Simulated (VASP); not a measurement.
# Gap of HfS2, level by level

How far up the ladder of functionals must one climb to get the gap of HfS2 right? The levels: LDA, PBEsol, PBE, TB-mBJ, HSE06, PBE0, PBE-EpsX, PBE + SOC, HSE06 + SOC and TB-mBJ + SOC. LASPH is on for some levels and off for others; the table marks which. The start is a computed cell from the Materials Project.

Calculated with VASP 6.6.1; LDA; plane waves and PAW (Hf_pv, S), in the first sound run; inputs show where later runs differ.

Experimental background.

For HfS2, 1T layered (bulk crystal), “Stress-Tuned Optical Transitions in Layered 1T-MX2 (M=Hf, Zr, Sn; X=S, Se) Crystals” (2022, pmc:9565717) quotes earlier work: band gap (fundamental indirect gap, first of three quoted experimental values) 1.96 eV [Literature value, temperature not stated; other quoted experiments give 1.80 and 1.87 eV.].

Report form: the programs' logs are mostly left out.

## (1) Set-up

The structure is trigonal, space group P-3m1 (No. 164). Conventional cell: a = 3.640 Å, b = 3.640 Å, c = 6.056 Å, α = 90.00°, β = 90.00°, γ = 120.00°. Nearest to Hf lie 6 S at 2.54 Å. Nearest to S lie 3 Hf at 2.54 Å. Farther neighbours and most contacts between anions are not listed.

## (2) Bands with LDA, k 4×4×3

Levels along the symmetry lines show where the bands peak and cross; KPOINTS_OPT computes them in the converged potential. LDA, the lowest rung, knows the local density alone.

The input, INCAR:

```
SYSTEM = HfS2
PREC = Accurate
ENCUT = 400
EDIFF = 1E-06
NELM = 100
ISMEAR = 0
SIGMA = 0.02
LREAL = .FALSE.
ALGO = Normal
GGA = CA
NBANDS = 24
LORBIT = 11
LWAVE = .FALSE.
LCHARG = .FALSE.
KPAR = 4
```

The input, POSCAR:

```
HfS2
1.0
    3.6396641800      0.0000000000      0.0000000000
   -1.8198320900      3.1520416411      0.0000000000
    0.0000000000      0.0000000000      6.0555624700
Hf S
1 2
Direct
    0.0000000000      0.0000000000      0.0000000000
    0.6666666700      0.3333333300      0.7639520500
    0.3333333300      0.6666666700      0.2360479500
```

The input, KPOINTS:

```
Automatic mesh
0
Gamma
4 4 3
0 0 0
```

The input, KPOINTS_OPT:

```
Line mode
16
Line-mode
Reciprocal
  0.00000000   0.00000000   0.00000000 GAMMA
  0.50000000   0.00000000   0.00000000 M

  0.50000000   0.00000000   0.00000000 M
  0.33333333   0.33333333   0.00000000 K

  0.33333333   0.33333333   0.00000000 K
  0.00000000   0.00000000   0.00000000 GAMMA

  0.00000000   0.00000000   0.00000000 GAMMA
  0.00000000   0.00000000   0.50000000 A

  0.00000000   0.00000000   0.50000000 A
  0.50000000   0.00000000   0.50000000 L

  0.50000000   0.00000000   0.50000000 L
  0.33333333   0.33333333   0.50000000 H

  0.33333333   0.33333333   0.50000000 H
  0.00000000   0.00000000   0.50000000 A

  0.50000000   0.00000000   0.50000000 L
  0.50000000   0.00000000   0.00000000 M

  0.33333333   0.33333333   0.00000000 K
  0.33333333   0.33333333   0.50000000 H
```

PAW data sets: Hf_pv and S (PBE family, release 64).

Launch:

```
mpirun -np 4 vasp_std
```

Run time: 25 s. Hardware: 4 MPI ranks of AMD EPYC 7R43, shared host; peak memory 0.54 GiB; 95 s of CPU time.

Spin-orbit coupling is off here; with elements this heavy it splits and shifts levels by tenths of an eV or more. Harder data sets than Hf_pv exist (the GW ones), and pressures, volumes and forces can shift noticeably with them. The PAW data sets were made with PBE, though LDA sets exist; this is a small mismatch. At this level the cell is under a tension of 3.6 GPa, so at these settings it is away from equilibrium.

This step gave:

- SCF cycles: 13
- electrons: 22
- bands: 24
- irreducible k-points: 9
- symmetry operations: 12
- free energy (TOTEN): -24.79 eV
- Fermi energy: 2.820 eV
- pressure: -3.637 GPa
- metallic: no
- least gap on mesh and path: 1.003 eV
- least direct gap on mesh and path: 1.799 eV
- valence top at k: 0.06667, 0.06667, 0
- conduction bottom at k: 0.5, 0, 0.5
- least direct gap at k: 0.1667, 0, 0

The electronic bands at the labelled points (eV, zero at the valence-band top; v1 is the highest filled band, c1 the lowest empty one):

| point | v4 | v3 | v2 | v1 | c1 | c2 | c3 | c4 |
| --- | --- | --- | --- | --- | --- | --- | --- | --- |
| Γ | -2.79 | -0.07 | -0.02 | -0.02 | 1.83 | 1.83 | 2.50 | 5.22 |
| 0.53 of the way | -2.80 | -2.49 | -1.05 | -0.49 | 1.48 | 3.17 | 3.43 | 5.44 |
| M | -2.48 | -2.45 | -1.79 | -1.23 | 1.16 | 3.85 | 3.86 | 6.16 |
| 0.53 of the way | -2.58 | -2.24 | -2.15 | -1.59 | 2.10 | 3.55 | 3.68 | 5.52 |
| K | -3.50 | -2.06 | -2.06 | -1.62 | 2.41 | 3.58 | 3.58 | 5.57 |
| 0.47 of the way | -3.13 | -2.38 | -1.75 | -0.60 | 2.10 | 2.76 | 3.90 | 4.83 |
| Γ | -2.79 | -0.07 | -0.02 | -0.02 | 1.83 | 1.83 | 2.50 | 5.22 |
| 0.47 of the way | -2.78 | -0.78 | -0.07 | -0.07 | 1.82 | 1.82 | 2.66 | 5.65 |
| A | -2.77 | -1.69 | -0.12 | -0.12 | 1.80 | 1.80 | 2.76 | 5.84 |
| 0.47 of the way | -2.53 | -2.16 | -0.95 | -0.75 | 1.49 | 3.04 | 3.66 | 4.80 |
| L | -2.59 | -2.33 | -1.05 | -0.90 | 1.00 | 3.84 | 3.90 | 5.66 |
| 0.47 of the way | -2.47 | -2.43 | -1.78 | -1.15 | 1.71 | 3.64 | 3.70 | 5.48 |
| H | -3.65 | -2.05 | -1.78 | -1.78 | 2.57 | 3.27 | 3.27 | 6.13 |
| 0.53 of the way | -2.62 | -2.02 | -1.58 | -0.70 | 2.25 | 2.34 | 3.95 | 5.06 |
| A | -2.77 | -1.69 | -0.12 | -0.12 | 1.80 | 1.80 | 2.76 | 5.84 |
| jump to L | -2.59 | -2.33 | -1.05 | -0.90 | 1.00 | 3.84 | 3.90 | 5.66 |
| 0.53 of the way | -2.53 | -2.37 | -1.37 | -1.15 | 1.11 | 3.84 | 3.87 | 5.75 |
| M | -2.48 | -2.45 | -1.79 | -1.23 | 1.16 | 3.85 | 3.86 | 6.16 |
| jump to K | -3.50 | -2.06 | -2.06 | -1.62 | 2.41 | 3.58 | 3.58 | 5.57 |
| 0.47 of the way | -3.57 | -1.93 | -1.93 | -1.81 | 2.49 | 3.44 | 3.44 | 5.81 |
| H | -3.65 | -2.05 | -1.78 | -1.78 | 2.57 | 3.27 | 3.27 | 6.13 |

Of the projections kept (Hf, S), the largest for each band there; the rest of the weight can lie on other orbitals:

| point | v4 | v3 | v2 | v1 | c1 | c2 | c3 | c4 |
| --- | --- | --- | --- | --- | --- | --- | --- | --- |
| Γ | S 0.53 | S 0.98 | S 0.93 | S 0.93 | Hf 0.98 | Hf 0.98 | Hf 0.90 | S 0.70 |
| M | S 0.58 | S 0.62 | S 0.85 | S 0.82 | Hf 0.77 | Hf 1.00 | Hf 0.97 | Hf 0.89 |
| K | S 0.61 | S 0.72 | S 0.72 | S 0.76 | Hf 0.98 | Hf 0.78 | Hf 0.78 | Hf 0.88 |
| Γ | S 0.53 | S 0.98 | S 0.93 | S 0.93 | Hf 0.98 | Hf 0.98 | Hf 0.90 | S 0.70 |
| A | S 0.52 | S 0.97 | S 0.93 | S 0.93 | Hf 0.98 | Hf 0.98 | Hf 0.81 | Hf 0.62 |
| L | S 0.59 | S 0.64 | S 0.81 | S 0.85 | Hf 0.84 | Hf 1.00 | Hf 0.97 | Hf 0.61 |

Force by atom:

| atom | x (eV/Å) | y (eV/Å) | z (eV/Å) | size |
| --- | --- | --- | --- | --- |
| Hf1 | 0.000 | 0.000 | 0.000 | 0.000 |
| S2 | 0.000 | 0.000 | 0.240 | 0.240 |
| S3 | 0.000 | 0.000 | -0.240 | 0.240 |

The gap is 1.00 eV, indirect.

## (3) Bands with PBEsol, k 4×4×3

This step: PBEsol; plane waves and PAW (Hf_pv, S) (VASP 6.6.1).

PBEsol restores the gradient expansion of exchange and is tuned for the cells of solids.

INCAR: that of step 2 with these lines changed.

```diff
@@ -9,3 +9,3 @@
 ALGO = Normal
-GGA = CA
+GGA = PS
 NBANDS = 24
```

POSCAR is that of step 2.

KPOINTS is that of step 2.

KPOINTS_OPT is that of step 2.

Launch:

```
mpirun -np 4 vasp_std
```

Elapsed: 27 s, on 4 MPI ranks; peak memory 0.54 GiB.

The PAW data sets were made with PBE, which is usual practice but a small mismatch for other functionals.

This step gave:

| Item | Value |
| --- | --- |
| SCF cycles | 14 |
| free energy (TOTEN) | -23.97 eV |
| Fermi energy | 2.932 eV |
| pressure | -1.561 GPa |
| least gap on mesh and path | 1.076 eV |
| least direct gap on mesh and path | 1.878 eV |

Electronic bands along the path, in eV, zero at the valence-band top; v1 is the highest filled band, c1 the lowest empty one:

| point | v4 | v3 | v2 | v1 | c1 | c2 | c3 | c4 |
| --- | --- | --- | --- | --- | --- | --- | --- | --- |
| Γ | -2.77 | -0.07 | -0.03 | -0.03 | 1.92 | 1.92 | 2.59 | 5.35 |
| 0.53 of the way | -2.77 | -2.47 | -1.05 | -0.49 | 1.55 | 3.26 | 3.53 | 5.51 |
| M | -2.45 | -2.43 | -1.78 | -1.24 | 1.22 | 3.96 | 3.96 | 6.26 |
| 0.53 of the way | -2.57 | -2.24 | -2.13 | -1.59 | 2.16 | 3.64 | 3.78 | 5.59 |
| K | -3.49 | -2.05 | -2.05 | -1.63 | 2.50 | 3.67 | 3.67 | 5.66 |
| 0.47 of the way | -3.09 | -2.37 | -1.73 | -0.59 | 2.19 | 2.82 | 4.00 | 4.89 |
| Γ | -2.77 | -0.07 | -0.03 | -0.03 | 1.92 | 1.92 | 2.59 | 5.35 |
| 0.47 of the way | -2.76 | -0.75 | -0.07 | -0.07 | 1.91 | 1.91 | 2.75 | 5.70 |
| A | -2.74 | -1.64 | -0.12 | -0.12 | 1.89 | 1.89 | 2.84 | 5.88 |
| 0.47 of the way | -2.51 | -2.14 | -0.94 | -0.74 | 1.56 | 3.13 | 3.74 | 4.88 |
| L | -2.56 | -2.30 | -1.06 | -0.91 | 1.08 | 3.95 | 4.00 | 5.72 |
| 0.47 of the way | -2.46 | -2.41 | -1.77 | -1.15 | 1.79 | 3.74 | 3.81 | 5.54 |
| H | -3.64 | -2.05 | -1.77 | -1.77 | 2.67 | 3.36 | 3.36 | 6.18 |
| 0.53 of the way | -2.60 | -2.01 | -1.56 | -0.70 | 2.34 | 2.41 | 4.04 | 5.14 |
| A | -2.74 | -1.64 | -0.12 | -0.12 | 1.89 | 1.89 | 2.84 | 5.88 |
| jump to L | -2.56 | -2.30 | -1.06 | -0.91 | 1.08 | 3.95 | 4.00 | 5.72 |
| 0.53 of the way | -2.50 | -2.35 | -1.37 | -1.16 | 1.18 | 3.96 | 3.97 | 5.82 |
| M | -2.45 | -2.43 | -1.78 | -1.24 | 1.22 | 3.96 | 3.96 | 6.26 |
| jump to K | -3.49 | -2.05 | -2.05 | -1.63 | 2.50 | 3.67 | 3.67 | 5.66 |
| 0.47 of the way | -3.56 | -1.92 | -1.92 | -1.81 | 2.58 | 3.52 | 3.52 | 5.88 |
| H | -3.64 | -2.05 | -1.77 | -1.77 | 2.67 | 3.36 | 3.36 | 6.18 |

Of the projections kept (Hf, S), the largest for each band there; the rest of the weight can lie on other orbitals:

| point | v4 | v3 | v2 | v1 | c1 | c2 | c3 | c4 |
| --- | --- | --- | --- | --- | --- | --- | --- | --- |
| Γ | S 0.53 | S 0.98 | S 0.93 | S 0.93 | Hf 0.98 | Hf 0.98 | Hf 0.90 | S 0.70 |
| M | S 0.58 | S 0.63 | S 0.85 | S 0.82 | Hf 0.78 | Hf 0.97 | Hf 1.00 | Hf 0.89 |
| K | S 0.61 | S 0.73 | S 0.73 | S 0.76 | Hf 0.98 | Hf 0.78 | Hf 0.78 | Hf 0.88 |
| Γ | S 0.53 | S 0.98 | S 0.93 | S 0.93 | Hf 0.98 | Hf 0.98 | Hf 0.90 | S 0.70 |
| A | S 0.53 | S 0.97 | S 0.93 | S 0.93 | Hf 0.98 | Hf 0.98 | Hf 0.81 | Hf 0.62 |
| L | S 0.59 | S 0.65 | S 0.81 | S 0.85 | Hf 0.84 | Hf 1.00 | Hf 0.97 | Hf 0.60 |

Force by atom:

| atom | x (eV/Å) | y (eV/Å) | z (eV/Å) | size |
| --- | --- | --- | --- | --- |
| Hf1 | 0.0000 | 0.0000 | 0.0000 | 0.0000 |
| S2 | 0.0000 | 0.0000 | 0.0891 | 0.0891 |
| S3 | 0.0000 | 0.0000 | -0.0891 | 0.0891 |

The gap is 1.08 eV, indirect. Against LDA that is +0.07 eV; the cost is about the same.

## (4) Bands with PBE, k 4×4×3

This step: PBE; plane waves and PAW (Hf_pv, S) (VASP 6.6.1).

PBE, the usual starting point, adds the gradient of the density.

INCAR: that of step 3 with these lines changed.

```diff
@@ -9,3 +9,3 @@
 ALGO = Normal
-GGA = PS
+GGA = PE
 NBANDS = 24
```

POSCAR is that of step 3.

KPOINTS is that of step 3.

KPOINTS_OPT is that of step 3.

Launch:

```
mpirun -np 4 vasp_std
```

It took 26 s on 4 MPI ranks; peak memory 0.54 GiB; 1.7 min of CPU time.

The electronic bands at the labelled points (eV, zero at the valence-band top; v1 is the highest filled band, c1 the lowest empty one):

| point | v4 | v3 | v2 | v1 | c1 | c2 | c3 | c4 |
| --- | --- | --- | --- | --- | --- | --- | --- | --- |
| Γ | -2.75 | -0.06 | -0.03 | -0.03 | 2.00 | 2.00 | 2.68 | 5.54 |
| 0.53 of the way | -2.73 | -2.45 | -1.03 | -0.47 | 1.64 | 3.33 | 3.61 | 5.57 |
| M | -2.43 | -2.39 | -1.74 | -1.23 | 1.31 | 4.03 | 4.04 | 6.36 |
| 0.53 of the way | -2.52 | -2.22 | -2.10 | -1.57 | 2.24 | 3.72 | 3.85 | 5.65 |
| K | -3.44 | -2.03 | -2.03 | -1.61 | 2.59 | 3.73 | 3.73 | 5.72 |
| 0.47 of the way | -3.05 | -2.34 | -1.71 | -0.58 | 2.28 | 2.88 | 4.08 | 4.95 |
| Γ | -2.75 | -0.06 | -0.03 | -0.03 | 2.00 | 2.00 | 2.68 | 5.54 |
| 0.47 of the way | -2.73 | -0.73 | -0.07 | -0.07 | 1.99 | 1.99 | 2.83 | 5.72 |
| A | -2.72 | -1.60 | -0.12 | -0.12 | 1.97 | 1.97 | 2.93 | 5.89 |
| 0.47 of the way | -2.50 | -2.10 | -0.92 | -0.72 | 1.66 | 3.20 | 3.80 | 4.96 |
| L | -2.54 | -2.27 | -1.05 | -0.90 | 1.17 | 4.02 | 4.08 | 5.87 |
| 0.47 of the way | -2.42 | -2.38 | -1.76 | -1.14 | 1.87 | 3.82 | 3.88 | 5.60 |
| H | -3.58 | -2.01 | -1.76 | -1.76 | 2.75 | 3.44 | 3.44 | 6.23 |
| 0.53 of the way | -2.58 | -1.97 | -1.53 | -0.68 | 2.42 | 2.48 | 4.10 | 5.19 |
| A | -2.72 | -1.60 | -0.12 | -0.12 | 1.97 | 1.97 | 2.93 | 5.89 |
| jump to L | -2.54 | -2.27 | -1.05 | -0.90 | 1.17 | 4.02 | 4.08 | 5.87 |
| 0.53 of the way | -2.48 | -2.31 | -1.34 | -1.15 | 1.26 | 4.03 | 4.06 | 5.96 |
| M | -2.43 | -2.39 | -1.74 | -1.23 | 1.31 | 4.03 | 4.04 | 6.36 |
| jump to K | -3.44 | -2.03 | -2.03 | -1.61 | 2.59 | 3.73 | 3.73 | 5.72 |
| 0.47 of the way | -3.51 | -1.90 | -1.90 | -1.78 | 2.67 | 3.59 | 3.59 | 5.94 |
| H | -3.58 | -2.01 | -1.76 | -1.76 | 2.75 | 3.44 | 3.44 | 6.23 |

Of the projections kept (Hf, S), the largest for each band there; the rest of the weight can lie on other orbitals:

| point | v4 | v3 | v2 | v1 | c1 | c2 | c3 | c4 |
| --- | --- | --- | --- | --- | --- | --- | --- | --- |
| Γ | S 0.53 | S 0.98 | S 0.93 | S 0.93 | Hf 0.98 | Hf 0.98 | Hf 0.90 | S 0.69 |
| M | S 0.58 | S 0.64 | S 0.85 | S 0.82 | Hf 0.78 | Hf 1.00 | Hf 0.97 | Hf 0.89 |
| K | S 0.62 | S 0.73 | S 0.73 | S 0.77 | Hf 0.98 | Hf 0.79 | Hf 0.79 | Hf 0.88 |
| Γ | S 0.53 | S 0.98 | S 0.93 | S 0.93 | Hf 0.98 | Hf 0.98 | Hf 0.90 | S 0.69 |
| A | S 0.53 | S 0.97 | S 0.93 | S 0.93 | Hf 0.98 | Hf 0.98 | Hf 0.81 | Hf 0.62 |
| L | S 0.59 | S 0.66 | S 0.81 | S 0.86 | Hf 0.85 | Hf 1.00 | Hf 0.97 | Hf 0.61 |

The gap is 1.17 eV, indirect. Against LDA that is +0.16 eV; the cost is about the same.

## (5) Bands with TB-mBJ, k 4×4×3

This step: TB-mBJ; plane waves and PAW (Hf_pv, S) (VASP 6.6.1).

TB-mBJ is a local potential fitted to gaps: it costs far less than a hybrid but gives no energy.

INCAR: that of step 4 with these lines changed.

```diff
@@ -4,3 +4,3 @@
 EDIFF = 1E-06
-NELM = 100
+NELM = 150
 ISMEAR = 0
@@ -9,3 +9,4 @@
 ALGO = Normal
-GGA = PE
+METAGGA = MBJ
+LASPH = .TRUE.
 NBANDS = 24
```

POSCAR is that of step 4.

KPOINTS is that of step 4.

KPOINTS_OPT is that of step 4.

Launch:

```
mpirun -np 4 vasp_std
```

The job ended after 46 s (4 MPI ranks; peak memory 0.59 GiB).

This functional is a potential without an energy, so its energies, forces and stress mean nothing and are not read.

The electronic bands at the labelled points (eV, zero at the valence-band top; v1 is the highest filled band, c1 the lowest empty one):

| point | v4 | v3 | v2 | v1 | c1 | c2 | c3 | c4 |
| --- | --- | --- | --- | --- | --- | --- | --- | --- |
| Γ | -2.74 | -0.17 | -0.17 | -0.05 | 2.79 | 2.79 | 3.56 | 6.06 |
| 0.53 of the way | -2.56 | -2.48 | -1.02 | -0.40 | 2.45 | 4.09 | 4.39 | 6.16 |
| M | -2.44 | -2.11 | -1.56 | -1.27 | 2.11 | 4.83 | 4.86 | 6.92 |
| 0.53 of the way | -2.33 | -2.11 | -1.93 | -1.47 | 2.96 | 4.51 | 4.59 | 6.30 |
| K | -3.24 | -1.84 | -1.84 | -1.59 | 3.47 | 4.41 | 4.41 | 6.35 |
| 0.47 of the way | -2.87 | -2.26 | -1.64 | -0.51 | 3.12 | 3.50 | 4.88 | 5.58 |
| Γ | -2.74 | -0.17 | -0.17 | -0.05 | 2.79 | 2.79 | 3.56 | 6.06 |
| 0.47 of the way | -2.73 | -0.60 | -0.20 | -0.20 | 2.78 | 2.78 | 3.72 | 6.18 |
| A | -2.71 | -1.36 | -0.24 | -0.24 | 2.76 | 2.76 | 3.83 | 6.33 |
| 0.47 of the way | -2.52 | -1.94 | -0.92 | -0.65 | 2.48 | 3.93 | 4.52 | 5.64 |
| L | -2.53 | -2.07 | -1.13 | -0.85 | 1.99 | 4.81 | 4.90 | 6.58 |
| 0.47 of the way | -2.31 | -2.22 | -1.70 | -1.06 | 2.65 | 4.63 | 4.65 | 6.21 |
| H | -3.35 | -1.90 | -1.64 | -1.64 | 3.61 | 4.21 | 4.21 | 6.73 |
| 0.53 of the way | -2.53 | -1.84 | -1.44 | -0.62 | 3.16 | 3.25 | 4.81 | 5.76 |
| A | -2.71 | -1.36 | -0.24 | -0.24 | 2.76 | 2.76 | 3.83 | 6.33 |
| jump to L | -2.53 | -2.07 | -1.13 | -0.85 | 1.99 | 4.81 | 4.90 | 6.58 |
| 0.53 of the way | -2.48 | -2.09 | -1.21 | -1.21 | 2.07 | 4.82 | 4.88 | 6.76 |
| M | -2.44 | -2.11 | -1.56 | -1.27 | 2.11 | 4.83 | 4.86 | 6.92 |
| jump to K | -3.24 | -1.84 | -1.84 | -1.59 | 3.47 | 4.41 | 4.41 | 6.35 |
| 0.47 of the way | -3.29 | -1.75 | -1.75 | -1.73 | 3.53 | 4.32 | 4.32 | 6.52 |
| H | -3.35 | -1.90 | -1.64 | -1.64 | 3.61 | 4.21 | 4.21 | 6.73 |

Of the projections kept (Hf, S), the largest for each band there; the rest of the weight can lie on other orbitals:

| point | v4 | v3 | v2 | v1 | c1 | c2 | c3 | c4 |
| --- | --- | --- | --- | --- | --- | --- | --- | --- |
| Γ | S 0.57 | S 0.93 | S 0.93 | S 0.98 | Hf 0.99 | Hf 0.99 | Hf 0.89 | Hf 0.66 |
| M | S 0.61 | S 0.69 | S 0.87 | S 0.83 | Hf 0.81 | Hf 1.00 | Hf 0.98 | Hf 0.73 |
| K | S 0.65 | S 0.76 | S 0.76 | S 0.78 | Hf 0.99 | Hf 0.81 | Hf 0.81 | Hf 0.86 |
| Γ | S 0.57 | S 0.93 | S 0.93 | S 0.98 | Hf 0.99 | Hf 0.99 | Hf 0.89 | Hf 0.65 |
| A | S 0.56 | S 0.97 | S 0.93 | S 0.93 | Hf 0.99 | Hf 0.99 | Hf 0.82 | Hf 0.65 |
| L | S 0.62 | S 0.70 | S 0.82 | S 0.87 | Hf 0.86 | Hf 1.00 | Hf 0.98 | Hf 0.77 |

The gap is 1.99 eV, indirect. Against LDA that is +0.99 eV; this run took 1.8 times the core time.

## (6) Starting orbitals for the hybrid with PBE, k 4×4×3

This step: PBE; plane waves and PAW (Hf_pv, S) (VASP 6.6.1).

A hybrid converges badly from random orbitals, so a cheap semilocal run writes a WAVECAR on the same mesh first.

The input, INCAR:

```
SYSTEM = HfS2
PREC = Accurate
ENCUT = 400
EDIFF = 1E-05
NELM = 100
ISMEAR = 0
SIGMA = 0.02
LREAL = .FALSE.
ALGO = Normal
GGA = PE
NBANDS = 17
LORBIT = 11
LWAVE = .TRUE.
LCHARG = .FALSE.
KPAR = 4
```

POSCAR is that of step 5.

KPOINTS is that of step 5.

Launch:

```
mpirun -np 4 vasp_std
```

Run time: 3.4 s. Hardware: 4 MPI ranks; peak memory 0.5 GiB; 11 s of CPU time.

The gap is read on the k-mesh alone, so it is an upper bound where the band edges lie off the mesh.

A gap read on the k-mesh alone can miss the band edges.

Numbers from this step:

```yaml
scf_cycles: 12
bands: 17
fermi_energy: 2.988 eV
pressure: 1.646 GPa
valence_top_at_k: 0, 0, 0
conduction_bottom_at_k: 0.5, 0, 0.3333
least_direct_gap_at_k: 0, 0, 0
gap_on_the_k_mesh: 1.252 eV
least_direct_gap_on_the_k_mesh: 2.036 eV
```

Force by atom:

| atom | x (eV/Å) | y (eV/Å) | z (eV/Å) | size |
| --- | --- | --- | --- | --- |
| Hf1 | 0.000 | 0.000 | 0.000 | 0.000 |
| S2 | 0.000 | 0.000 | -0.127 | 0.127 |
| S3 | 0.000 | 0.000 | 0.127 | 0.127 |

(Part 1 of 3 ends here.)

[Lines on the potential files, build, host, timing and source positions are cut from VASP's logs without a mark.]

[Logs are printed without paths, hosts, clocks, repeated set-up lines and the standing remarks that a program may print on its own settings, such as how far it seeks lower states.]

[Hosts, paths, dates, database ids (printed as entryN), source tags and the programs' standing remarks are cut or masked in the printed files.]

[A measured line is paired with the nearest computed mode of its activity, which favours agreement.]

[In band tables of VASP the shares of atoms and orbitals are scaled to a sum of 1 inside the atoms' spheres.]
